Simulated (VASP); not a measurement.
# TaS2 with PBEsol: from relaxation to properties, part 3 of 7

What structure and properties does PBEsol give TaS2, and how near are they to the measured ones? The start is a cell from a database of measured crystal structures.

VASP 6.6.1, plane waves and PAW; the level of theory is named at each step.

So far. Step 3 (Single point with fields (PBEsol)): In this run the pressure is -0.03 GPa, small enough to go on. Step 4 (Bands along the symmetry lines (PBEsol)): There is no gap at this level. The relaxed cell has a = 3.296, c = 12.255 Å (conventional setting).

**5. Density of states (PBEsol)**

Level of this step: PBEsol; plane waves and PAW (Ta_pv, S) (VASP).

Here the states are counted by energy and projected on the atoms. The mesh is finer than in the run before.

INCAR

```
SYSTEM = TaS2
PREC = Accurate
ENCUT = 400
EDIFF = 1E-06
NELM = 100
ISMEAR = -5
SIGMA = 0.05
LREAL = .FALSE.
ALGO = Normal
GGA = PS
NBANDS = 39
LASPH = .TRUE.
LORBIT = 11
LWAVE = .FALSE.
LCHARG = .FALSE.
KPAR = 4
NEDOS = 2001
```

POSCAR

```
TaS2
1.0
    3.2957885858      0.0000000000      0.0000000000
   -1.6478942929      2.8542366408      0.0000000000
    0.0000000000      0.0000000000     12.2546584145
Ta S
2 4
Direct
    0.0000000000      0.0000000000      0.2500000000
    0.0000000000      0.0000000000      0.7500000000
    0.3333333333      0.6666666667      0.1228084195
    0.6666666667      0.3333333333      0.6228084195
    0.3333333333      0.6666666667      0.3771915805
    0.6666666667      0.3333333333      0.8771915805
```

KPOINTS

```
Automatic mesh
0
Gamma
10 10 3
0 0 0
```

The projector-augmented-wave data sets are Ta_pv and S (PBE family, release 64).

Started as:

```sh
$ mpirun -np 4 vasp_std
```

Output:

```text
[... set-up lines as in an earlier step ...]
 entering main loop
       N       E                     dE             d eps       ncg     rms          rms(c)
DAV:   1     0.295610606237E+03    0.29561E+03   -0.19670E+04  2288   0.906E+02
DAV:   2    -0.348704567953E+02   -0.33048E+03   -0.31456E+03  2610   0.263E+02
DAV:   3    -0.518243429568E+02   -0.16954E+02   -0.16701E+02  2770   0.584E+01
DAV:   4    -0.520925113843E+02   -0.26817E+00   -0.26789E+00  2641   0.806E+00
DAV:   5    -0.520976863955E+02   -0.51750E-02   -0.51741E-02  2733   0.112E+00    0.286E+01
DAV:   6    -0.495625956587E+02    0.25351E+01   -0.46739E+00  2574   0.126E+01    0.141E+01
DAV:   7    -0.493374153935E+02    0.22518E+00   -0.12230E+00  2538   0.520E+00    0.454E+00
DAV:   8    -0.492933998924E+02    0.44016E-01   -0.24994E-01  2690   0.259E+00    0.163E+00
DAV:   9    -0.492890072420E+02    0.43927E-02   -0.18929E-02  2610   0.631E-01    0.101E+00
DAV:  10    -0.492861305674E+02    0.28767E-02   -0.20298E-02  2691   0.666E-01    0.196E-01
DAV:  11    -0.492859481475E+02    0.18242E-03   -0.37407E-03  2537   0.266E-01    0.868E-02
DAV:  12    -0.492859502061E+02   -0.20586E-05   -0.90390E-05  2576   0.531E-02    0.301E-02
DAV:  13    -0.492859699581E+02   -0.19752E-04   -0.20104E-05  2646   0.225E-02    0.279E-02
DAV:  14    -0.492859692166E+02    0.74152E-06   -0.50167E-06  2704   0.131E-02
   1 F= -.49285969E+02 E0= -.49285969E+02  d E =0.000000E+00
 -----------------------------------------------------------------------------
|                                                                             |
|           W    W    AA    RRRRR   N    N  II  N    N   GGGG   !!!           |
|           W    W   A  A   R    R  NN   N  II  NN   N  G    G  !!!           |
|           W    W  A    A  R    R  N N  N  II  N N  N  G       !!!           |
|           W WW W  AAAAAA  RRRRR   N  N N  II  N  N N  G  GGG   !            |
|           WW  WW  A    A  R   R   N   NN  II  N   NN  G    G                |
|           W    W  A    A  R    R  N    N  II  N    N   GGGG   !!!           |
|                                                                             |
|     Tetrahedron method does not include variations of the Fermi             |
|     occupations, so forces and stress will be inaccurate. We suggest        |
|     using a different smearing scheme ISMEAR = 1 or 2 for metals in         |
|     relaxations.                                                            |
|                                                                             |
 -----------------------------------------------------------------------------
```

Elapsed: 31 s, on 4 MPI ranks of Intel Xeon Platinum 8488C (Sapphire Rapids), shared host; peak memory 0.96 GiB; 2 min of CPU time.

From OUTCAR (step 5):

```text
   k-points           NKPTS =     28   k-points in BZ     NKDIM =     28   number of bands    NBANDS=     39

   NELECT =      46.0000    total number of electrons

 E-fermi :   4.6269

 k-point     1 :       0.0000    0.0000    0.0000
  band No.  band energies     occupation
    ...
     18       3.3639      2.00000
     19       3.3639      2.00000
     20       3.3937      2.00000
     21       3.3937      2.00000
     22       4.3124      2.00000
     23       5.1864      0.00000
     24       6.2788      0.00000
     25       7.8878      0.00000
     26       7.8878      0.00000
     27       8.0235      0.00000
    ...

  Total       -0.0656339     -0.0656339     -0.0369950      0.0000000      0.0000000      0.0000000
  in kB       -0.9121966     -0.9121966     -0.5141651      0.0000000      0.0000000      0.0000000
  external PRESSURE =      -0.7795194 kB  Pullay stress =       0.0000000 kB

 POSITION                                       TOTAL-FORCE (eV/Angst)
 -----------------------------------------------------------------------------------
      0.00000      0.00000      3.06366         0.000000     -0.000000     -0.000000
      0.00000      0.00000      9.19099        -0.000000     -0.000000     -0.000000
     -0.00000      1.90282      1.50498         0.000000      0.000000     -0.031574
      1.64789      0.95141      7.63230        -0.000000     -0.000000     -0.031574
     -0.00000      1.90282      4.62235         0.000000      0.000000      0.031574
      1.64789      0.95141     10.74968        -0.000000      0.000000      0.031574
 -----------------------------------------------------------------------------------
    total drift:                               -0.000000     -0.000000      0.000000

  FREE ENERGIE OF THE ION-ELECTRON SYSTEM (eV)
  ---------------------------------------------------
  free  energy   TOTEN  =       -49.2859692166 eV

  energy  without entropy=      -49.2859692166  energy(sigma->0) =      -49.28596922

[... 7 parts as in an earlier step ...]

[... 9 further parts left out ...]
```

The DOS at the Fermi level is high for the number of transition-metal atoms. It is one value on this mesh and may be a narrow spike; if it stands, a magnetic instability is possible, which a run without spin can't show. With tetrahedra the forces and stress of a metal are not exact derivatives of the energy.

This step gave:

| Property | Result |
| --- | --- |
| irreducible k-points | 28 |
| Fermi energy | 4.627 eV |
| pressure | -0.07795 GPa |
| DOS at the Fermi level | 5.610 states/eV/cell |

The density of states has structure finer than the step of the table below, so its rows give means over 1 eV, whole bins alone (the curve runs from -12.0 to 3.40 eV). Peaks (eV: height): total -3.9: 10.2, -3.7: 10.2, -1.9: 11.7, 3.3: 10.6; S p -3.9: 3.47, -3.7: 3.45, -2.8: 3.55, -1.9: 4.86; Ta d -2.8: 1.86, -1.9: 2.02, -0.1: 3.20, 3.3: 5.32; Ta p -3.9: 0.255, -3.7: 0.282, -2.7: 0.19, -1.9: 0.277; S s -4.2: 0.239, -3.7: 0.379, -1.9: 0.0675, 3.3: 0.136.

States under -12.0 eV and over 3.4 eV are left out. Density of states against energy, zero at the Fermi level; means over each step; values in states/eV/cell:

```csv
energy (eV),total,S p,Ta d,Ta p,S s,Ta s
-7,0,0,0,0,0,0
-6,1.09,0.321,0.0962,0.0138,0.0229,0.0859
-5,4.38,1.38,0.603,0.0641,0.0745,0.180
-4,4.91,1.64,0.677,0.113,0.181,0.141
-3,5.07,1.94,0.952,0.106,0.0463,0.0244
-2,5.54,2.32,0.944,0.137,0.0350,0.0168
-1,2.96,1.46,0.278,0.0859,0.0384,0.00168
0,3.52,0.537,1.59,0.0572,0.0269,0.0170
1,0.539,0.0867,0.265,0.00218,0.00817,0.00535
2,0.00350,6.2e-4,0.00172,0,1.1e-4,7.7e-5
```

The finer mesh and the other smearing move the Fermi level by +0.02 eV from the 7×7×2 run, a small shift, which tests the Fermi level alone. Of the states within 0.3 eV of the Fermi level, the largest shares in the PAW spheres are Ta d 46 % and S p 15 %. The rest lies in smaller channels or between the spheres.

(Part 3 of 7 ends here.)

[Lines on the potential files, build, host, timing and source positions are cut from VASP's logs without a mark.]

[Logs are printed without paths, hosts, clocks, repeated set-up lines and the standing remarks that a program may print on its own settings, such as how far it seeks lower states.]

[Hosts, paths, dates, database ids (printed as entryN), source tags and the programs' standing remarks are cut or masked in the printed files.]

[A measured line is paired with the nearest computed mode of its activity, which favours agreement.]

[In band tables of VASP the shares of atoms and orbitals are scaled to a sum of 1 inside the atoms' spheres.]
